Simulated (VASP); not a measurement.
# TiHg (P4/mmm) in VASP: further runs

Runs on TiHg. Level: PBEsol. Tasks: single point.

Everything below comes from runs of VASP 6.6.1. Logs are shortened: lines on timing, memory, paths and dates and some standing lists are left out, and cuts for length are marked.

**1. The cell of the first run**

Symmetry: P4/mmm, No. 123, tetragonal system. The conventional cell has a = 3.084 Å, b = 3.084 Å, c = 3.940 Å, α = 90.00°, β = 90.00°, γ = 90.00°. Ti (site symmetry 4/mmm) has 8 Hg at 2.94 Å and 6 Ti at 3.08 to 3.94 Å within 4.0 Å. Within 4.0 Å of Hg (site symmetry 4/mmm) lie 8 Ti at 2.94 Å and 6 Hg at 3.08 to 3.94 Å.

**2. Single point, PBEsol (strain +0.025 along x and y, -0.025 along z)**

Input file INCAR:

```
ALGO = Fast
EDIFF = 1E-6
ENCUT = 520
GGA = PS
ISIF = 2
ISMEAR = 0
LASPH = T
LCHARG = T
LELF = T
LREAL = F
LVHAR = T
LWAVE = F
NBANDS = 19
NELM = 60
PREC = Accurate
SIGMA = 0.15
```

Input file KPOINTS:

```
k-points
0
Gamma
  16 16 12
```

Input file POSCAR:

```
TiHg
1.0
    3.0842250000      0.0000000000      0.0000000000
    0.0000000000      3.0842250000      0.0000000000
    0.0000000000      0.0000000000      3.9399750000
Ti Hg
1 1
Direct
    0.5000000000      0.5000000000      0.5000000000
    0.0000000000      0.0000000000      0.0000000000
```

Potentials or basis: VASP PAW PBE potentials, release 64 (Ti_sv, Hg).

Command:

```bash
$ cat potpaw_PBE.64/Ti_sv/POTCAR potpaw_PBE.64/Hg/POTCAR > POTCAR
$ mpirun -np 1 vasp_std > vasp.out
```

OUTCAR:

```text
EDIFF = 1E-6
   ENCUT = 520
   GGA = PS
   ISIF = 2
   ISMEAR = 0
   LASPH = T
   LREAL = F
   NELM = 60
   PREC = Accurate

 ion  position               nearest neighbor table
   1  0.500  0.500  0.500-   2 2.94   2 2.94   2 2.94   2 2.94   2 2.94   2 2.94   2 2.94   2 2.94

   2  0.000  0.000  0.000-   1 2.94   1 2.94   1 2.94   1 2.94   1 2.94   1 2.94   1 2.94   1 2.94

  LATTYP: Found a simple tetragonal cell.
 ALAT       =     3.0842250000
 C/A-ratio  =     1.2774603020

  Lattice vectors:

 A1 = (   3.0842250000,   0.0000000000,   0.0000000000)
 A2 = (   0.0000000000,   3.0842250000,   0.0000000000)
 A3 = (   0.0000000000,   0.0000000000,   3.9399750000)

Analysis of symmetry for initial positions (statically):
=====================================================================
 Subroutine PRICEL returns:
 Original cell was already a primitive cell.

 Routine SETGRP: Setting up the symmetry group for a
 simple tetragonal supercell.

 Subroutine GETGRP returns: Found 16 space group operations
 (whereof 16 operations were pure point group operations)
 out of a pool of 16 trial point group operations.

The static configuration has the point symmetry D_4h.

Analysis of symmetry for dynamics (positions and initial velocities):
=====================================================================
 Subroutine PRICEL returns:
 Original cell was already a primitive cell.

 Routine SETGRP: Setting up the symmetry group for a
 simple tetragonal supercell.

 Subroutine GETGRP returns: Found 16 space group operations
 (whereof 16 operations were pure point group operations)
 out of a pool of 16 trial point group operations.

The dynamic configuration has the point symmetry D_4h.

 Subroutine INISYM returns: Found 16 space group operations
 (whereof 16 operations are pure point group operations),
 and found     1 'primitive' translations

----------------------------------------------------------------------------------------

                                     Primitive cell

  volume of cell :      37.4788

  direct lattice vectors                    reciprocal lattice vectors
     3.084225000  0.000000000  0.000000000     0.324230560  0.000000000  0.000000000
     0.000000000  3.084225000  0.000000000     0.000000000  0.324230560  0.000000000
     0.000000000  0.000000000  3.939975000     0.000000000  0.000000000  0.253808717

  length of vectors
     3.084225000  3.084225000  3.939975000     0.324230560  0.324230560  0.253808717

  position of ions in fractional coordinates (direct lattice)
     0.500000000  0.500000000  0.500000000
     0.000000000  0.000000000  0.000000000

  ion indices of the primitive-cell ions
   primitive index   ion index
                 1           1
                 2           2

----------------------------------------------------------------------------------------

 KPOINTS: k-points

Automatic generation of k-mesh.
 Grid dimensions read from file:
 generate k-points for:   16   16   12

 Generating k-lattice:

  Cartesian coordinates                     Fractional coordinates (reciprocal lattice)
     0.020264410  0.000000000  0.000000000     0.062500000  0.000000000  0.000000000
     0.000000000  0.020264410  0.000000000     0.000000000  0.062500000  0.000000000
     0.000000000  0.000000000  0.021150726     0.000000000  0.000000000  0.083333333

  Length of vectors
     0.020264410  0.020264410  0.021150726

  Shift w.r.t. Gamma in fractional coordinates (k-lattice)
     0.000000000  0.000000000  0.000000000

 Subroutine IBZKPT returns following result:
 ===========================================

 Found    315 irreducible k-points:

 Following reciprocal coordinates:
            Coordinates               Weight
  0.000000  0.000000  0.000000      1.000000
  0.062500  0.000000  0.000000      4.000000
  0.125000  0.000000  0.000000      4.000000
  0.187500  0.000000  0.000000      4.000000
  0.250000  0.000000  0.000000      4.000000
  0.312500  0.000000  0.000000      4.000000
[... 16 lines left out ...]
  0.437500  0.125000  0.000000      8.000000
  0.500000  0.125000  0.000000      4.000000
 [... further k-points ...]
   k-points           NKPTS =    315   k-points in BZ     NKDIM =    315   number of bands    NBANDS=     19
   number of dos      NEDOS =    301   number of ions     NIONS =      2
   total plane-waves  NPLWV =  17280
   dimension x,y,z NGX =    24 NGY =   24 NGZ =   30
   dimension x,y,z NGXF=    48 NGYF=   48 NGZF=   60
   ions per type =               1   1
   NGX,Y,Z   is equivalent  to a cutoff of  12.94, 12.94, 12.66 a.u.
   NGXF,Y,Z  is equivalent  to a cutoff of  25.87, 25.87, 25.32 a.u.
 SYSTEM =  unknown system
   PREC   = accura    normal or accurate (medium, high low for compatibility)
   ISTART =      0    job   : 0-new  1-cont  2-samecut
   ICHARG =      2    charge: 1-file 2-atom 10-const
   ISPIN  =      1    spin polarized calculation?
   LNONCOLLINEAR =      F non collinear calculations
   LSORBIT =      F    spin-orbit coupling
   LASPH  =      T    aspherical Exc in radial PAW
   ENCUT  =  520.0 eV  38.22 Ry    6.18 a.u.   5.73  5.73  7.33*2*pi/ulx,y,z
   NELM   =     60;   NELMIN=  2; NELMDL= -5     # of ELM steps
   EDIFF  = 0.1E-05   stopping-criterion for ELM
   LREAL  =      F    real-space projection
   EDIFFG = 0.1E-04   stopping-criterion for IOM
   NSW    =      0    number of steps for IOM
   IBRION =     -1    ionic relax: 0-MD 1-quasi-New 2-CG
   NFREE  =      0    steps in history (QN), initial steepest desc. (CG)
   ISIF   =      2    stress and relaxation
   ISYM   =      2    0-nonsym 1-usesym 2-fastsym
   POTIM  = 0.5000    time-step for ionic-motion
   TEBEG  =    0.0;   TEEND  =   0.0 temperature during run
   PSTRESS=    0.0 pullay stress
   NELECT =      24.0000    total number of electrons
   NUPDOWN=      -1.0000    fix difference up-down
   EMIN   =  10.00;   EMAX   =-10.00  energy-range for DOS
   EFERMI =   0.00;   METHOD = LEGACY
   ISMEAR =     0;   SIGMA  =   0.15  broadening in eV -4-tet -1-fermi 0-gaus
   EFERMI_NEDOS =   21; number of points for ismear=-14 and -15
   IALGO  =     68    algorithm
   IMIX   =      4    mixing-type and parameters
     AMIX     =   0.40;   BMIX     =  1.00
     AMIX_MAG =   1.60;   BMIX_MAG =  1.00
  volume/ion in A,a.u.               =      18.74       126.46
  Fermi-wavevector in a.u.,A,eV,Ry     =   1.411075  2.666545 27.090999  1.991132
  Thomas-Fermi vector in A             =   2.532963
   LORBIT       =      0    0 simple, 1 ext, 2 COOP (PROOUT), +10 PAW based schemes
   GGA     = PS    functional components
   LHFCALC =     F    Hartree Fock is set to
   AEXX    =    0.0000 exact exchange contribution
   IVDW    =     0    specifies the selected vdW correction
   LEPSILON=     F    determine dielectric tensor
   LRPA    =     F    only Hartree local field effects (RPA)
 non-spin polarized calculation
 RMM-DIIS sequential band-by-band and
 Gauss-broadening in eV      SIGMA  =   0.15
  energy-cutoff  :      520.00
  volume of cell :       37.48
 maximum number of plane-waves:      1025
 NGX is ok and might be reduce to    24
   NGX = 11   NGY = 11   NGZ = 15

 number of electron      23.9999999 magnetization

 Free energy of the ion-electron system (eV)
  ---------------------------------------------------
  ext. energy  EPLUGINS =         0.00000000
  ---------------------------------------------------
  free energy    TOTEN  =        -9.13720516 eV

  energy without entropy =       -9.10360014  energy(sigma->0) =       -9.12040265

 E-fermi :   6.0427     XC(G=0): -11.8202

 val. band max:        6.0387349130   @ k =   0.4375   0.1250   0.1667
 cond. band min:       6.0438090761   @ k =   0.1875   0.0625   0.0000
 fundamental gap:      0.0050741631
 Fermi energy:         6.0426669805

 k-point     1 :       0.0000    0.0000    0.0000
  band No.  band energies     occupation
      1     -50.8796      2.00000
      2     -27.3499      2.00000
      3     -27.0623      2.00000
      4     -27.0623      2.00000
      5      -3.1341      2.00000
      6      -2.2860      2.00000
[... 11 lines left out ...]
     18      14.0290      0.00000
     19      14.0290      0.00000

 k-point     2 :       0.0625    0.0000    0.0000
  band No.  band energies     occupation
      1     -50.8788      2.00000
      2     -27.3492      2.00000
      3     -27.0704      2.00000
      4     -27.0616      2.00000
      5      -3.0575      2.00000
      6      -2.2534      2.00000
[... 11 lines left out ...]
     18      14.1814      0.00000
     19      14.2277      0.00000

 k-point     3 :       0.1250    0.0000    0.0000
  band No.  band energies     occupation
      1     -50.8766      2.00000
      2     -27.3471      2.00000
      3     -27.0935      2.00000
      4     -27.0598      2.00000
      5      -2.8447      2.00000
      6      -2.1452      2.00000
[... 11 lines left out ...]
     18      14.2686      0.00000
     19      14.6169      0.00000

 k-point     4 :       0.1875    0.0000    0.0000
  band No.  band energies     occupation
      1     -50.8733      2.00000
      2     -27.3440      2.00000
      3     -27.1278      2.00000
      4     -27.0570      2.00000
      5      -2.5679      2.00000
      6      -1.9105      2.00000
[... 11 lines left out ...]
     18      14.2460      0.00000
     19      15.2860      0.00000

 k-point     5 :       0.2500    0.0000    0.0000
  band No.  band energies     occupation
      1     -50.8693      2.00000
      2     -27.3403      2.00000
      3     -27.1681      2.00000
      4     -27.0538      2.00000
      5      -2.3480      2.00000
      6      -1.6419      2.00000
[... 11 lines left out ...]
     18      14.2134      0.00000
     19      16.1364      0.00000

 k-point     6 :       0.3125    0.0000    0.0000
  band No.  band energies     occupation
      1     -50.8654      2.00000
      2     -27.3366      2.00000
      3     -27.2082      2.00000
      4     -27.0505      2.00000
      5      -2.2073      2.00000
      6      -1.5082      2.00000
[... 11 lines left out ...]
     18      14.2060      0.00000
     19      17.1221      0.00000

 k-point     7 :       0.3750    0.0000    0.0000
  band No.  band energies     occupation
      1     -50.8621      2.00000
      2     -27.3335      2.00000
      3     -27.2420      2.00000
      4     -27.0477      2.00000
      5      -2.1148      2.00000
      6      -1.5358      2.00000
[... 11 lines left out ...]
     18      14.2622      0.00000
     19      18.1727      0.00000

 k-point     8 :       0.4375    0.0000    0.0000
  band No.  band energies     occupation
      1     -50.8598      2.00000
      2     -27.3314      2.00000
      3     -27.2645      2.00000
      4     -27.0458      2.00000
      5      -2.0597      2.00000
      6      -1.6065      2.00000
[... 256 lines left out ...]
 k-point    20 :       0.2500    0.1250    0.0000
  band No.  band energies     occupation
      1     -50.8664      2.00000
      2     -27.3372      2.00000
      3     -27.1647      2.00000
      4     -27.0839      2.00000
      5      -2.0387      2.00000
      6      -1.5948      2.00000
[... 11 lines left out ...]
     18      13.4931      0.00000
     19      14.9845      0.00000

 k-point    21 :       0.3125    0.1250    0.0000
  band No.  band energies     occupation
      1     -50.8625      2.00000
      2     -27.3334      2.00000
      3     -27.2045      2.00000
      4     -27.0803      2.00000
      5      -1.9228      2.00000
      6      -1.4842      2.00000
[... 11 lines left out ...]
     18      13.8117      0.00000
     19      15.4402      0.00000

 k-point    22 :       0.3750    0.1250    0.0000
  band No.  band energies     occupation
      1     -50.8592      2.00000
      2     -27.3301      2.00000
      3     -27.2380      2.00000
      4     -27.0773      2.00000
      5      -1.8390      2.00000
      6      -1.5508      2.00000
[... 11 lines left out ...]
     18      14.0633      0.00000
     19      16.0697      0.00000

 k-point    23 :       0.4375    0.1250    0.0000
  band No.  band energies     occupation
      1     -50.8570      2.00000
      2     -27.3280      2.00000
      3     -27.2603      2.00000
      4     -27.0752      2.00000
      5      -1.7833      2.00000
      6      -1.6242      2.00000
[... 11 lines left out ...]
     18      14.4175      0.00000
     19      16.8027      0.00000

 k-point    24 :       0.5000    0.1250    0.0000
  band No.  band energies     occupation
      1     -50.8562      2.00000
      2     -27.3272      2.00000
      3     -27.2681      2.00000
      4     -27.0745      2.00000
      5      -1.7629      2.00000
      6      -1.6496      2.00000
[... 11 lines left out ...]
     18      15.1475      0.00000
     19      16.2029      0.00000

 [... further k-points ...]

------------------------ aborting loop because EDIFF is reached ----------------------------------------

  FORCE on cell =-STRESS in cart. coord.  units (eV):
  Direction    XX          YY          ZZ          XY          YZ          ZX
  --------------------------------------------------------------------------------------
  -------------------------------------------------------------------------------------
  Total       -1.2633874     -1.2633874     -0.7850469      0.0000000     -0.0000000      0.0000000
  in kB      -54.0084300    -54.0084300    -33.5598985      0.0000000     -0.0000000      0.0000000
  external PRESSURE =     -47.1922529 kB  Pullay stress =       0.0000000 kB

 VOLUME and BASIS-vectors are now :
 -----------------------------------------------------------------------------
  energy-cutoff  :      520.00
  volume of cell :       37.48
      direct lattice vectors                 reciprocal lattice vectors
     3.084225000  0.000000000  0.000000000     0.324230560  0.000000000  0.000000000
     0.000000000  3.084225000  0.000000000     0.000000000  0.324230560  0.000000000
     0.000000000  0.000000000  3.939975000     0.000000000  0.000000000  0.253808717

 POSITION                                       TOTAL-FORCE (eV/Angst)
 -----------------------------------------------------------------------------------
      1.54211      1.54211      1.96999         0.000000      0.000000      0.000000
      0.00000      0.00000      0.00000         0.000000      0.000000      0.000000
 -----------------------------------------------------------------------------------
    total drift:                                0.000000      0.000000     -0.000000

  FREE ENERGIE OF THE ION-ELECTRON SYSTEM (eV)
  ---------------------------------------------------
  free  energy   TOTEN  =        -9.1372051556 eV

  energy  without entropy=       -9.1036001406  energy(sigma->0) =       -9.12040265
```

Run time: 6.1 min. Hardware: 1 thread of Oxide Virtual Turin-like, shared host; peak memory 0.3 GiB.

Results:

- Free energy: -9.1372 eV
- Pressure: -4.7 GPa
- Band gap on the k mesh: zero (bands 12 and 13 overlap by 0.98 eV)

Stress tensor (GPa, compression positive):
```
-5.40  0.00  0.00
 0.00 -5.40  0.00
 0.00  0.00 -3.36
```

Caveat: the cell differs from its parent crystal (strain +0.025 along x and y, -0.025 along z); the cell stands under tension; the PAW data sets were made with another functional, which shifts forces and pressure a little; spin-orbit coupling is left out, which moves the levels of the heavy elements.

**3. Single point, PBEsol (strain +0.000 along x and y, +0.050 along z)**

Input file INCAR:

```
SYSTEM = TiHg
PREC     = Accurate       ! precision mode
ENCUT    = 520            ! plane-wave cutoff, eV
EDIFF    = 1E-6           ! SCF threshold, eV
ISMEAR   = 0              ! smearing method
SIGMA    = 0.15           ! smearing width, eV
LREAL    = .FALSE.        ! projectors in reciprocal space
LASPH    = .TRUE.         ! aspherical terms in the spheres
NELM     = 60             ! most SCF steps
ALGO     = Fast           ! electronic algorithm
ISIF     = 2              ! what is computed and relaxed
LWAVE    = .FALSE.        ! write WAVECAR
LCHARG   = .FALSE.        ! write CHGCAR
GGA      = PS             ! functional
NBANDS   = 19             ! bands
```

Input file KPOINTS:

```
regular mesh
0
G
  16 16 12
  0 0 0
```

Input file POSCAR:

```
TiHg
1.0
    3.0090000000      0.0000000000      0.0000000000
    0.0000000000      3.0090000000      0.0000000000
    0.0000000000      0.0000000000      4.2430500000
Ti Hg
1 1
Direct
    0.5000000000      0.5000000000      0.5000000000
    0.0000000000      0.0000000000      0.0000000000
```

Potentials or basis: VASP PAW PBE potentials, release 64 (Ti_sv, Hg).

Command:

```bash
$ cat potpaw_PBE.64/Ti_sv/POTCAR potpaw_PBE.64/Hg/POTCAR > POTCAR
$ mpirun -np 1 vasp_std > vasp.out
```

Wall time 5.5 min (1 thread of Oxide Virtual Turin-like, shared host); peak memory 0.3 GiB.

It converged, with:

```yaml
Free_energy: -9.1062 eV
Pressure: -7.3 GPa
Band_gap_on_the_k_mesh: zero (bands 12 and 13 overlap by 1.06 eV)
```

Stress tensor (GPa, compression positive):
```
-6.72  0.00  0.00
 0.00 -6.72  0.00
 0.00  0.00 -8.60
```

Levels at points of the mesh, in eV from the Fermi level:
```
           k point  band 10  band 11  band 12  band 13  band 14  band 15
(0.00, 0.00, 0.00)    -6.36    -0.50    -0.49     0.63     1.87     1.87
(0.50, 0.00, 0.00)    -3.56    -3.33    -1.12    -0.38     1.24     1.75
(0.50, 0.50, 0.00)    -1.94     0.49     0.49     1.01     1.01     1.37
(0.00, 0.00, 0.50)    -6.35    -4.63    -0.69     0.49     1.30     1.30
(0.50, 0.00, 0.50)    -3.46    -1.71    -0.73    -0.36     1.57     1.77
(0.50, 0.50, 0.50)    -1.92    -1.48    -1.48     1.28     1.45     3.16
```

Caveat: the cell differs from its parent crystal (strain +0.000 along x and y, +0.050 along z); the cell stands under tension; the PAW data sets were made with another functional, which shifts forces and pressure a little; spin-orbit coupling is left out, which moves the levels of the heavy elements.

(Part 1 of 2 ends here.)
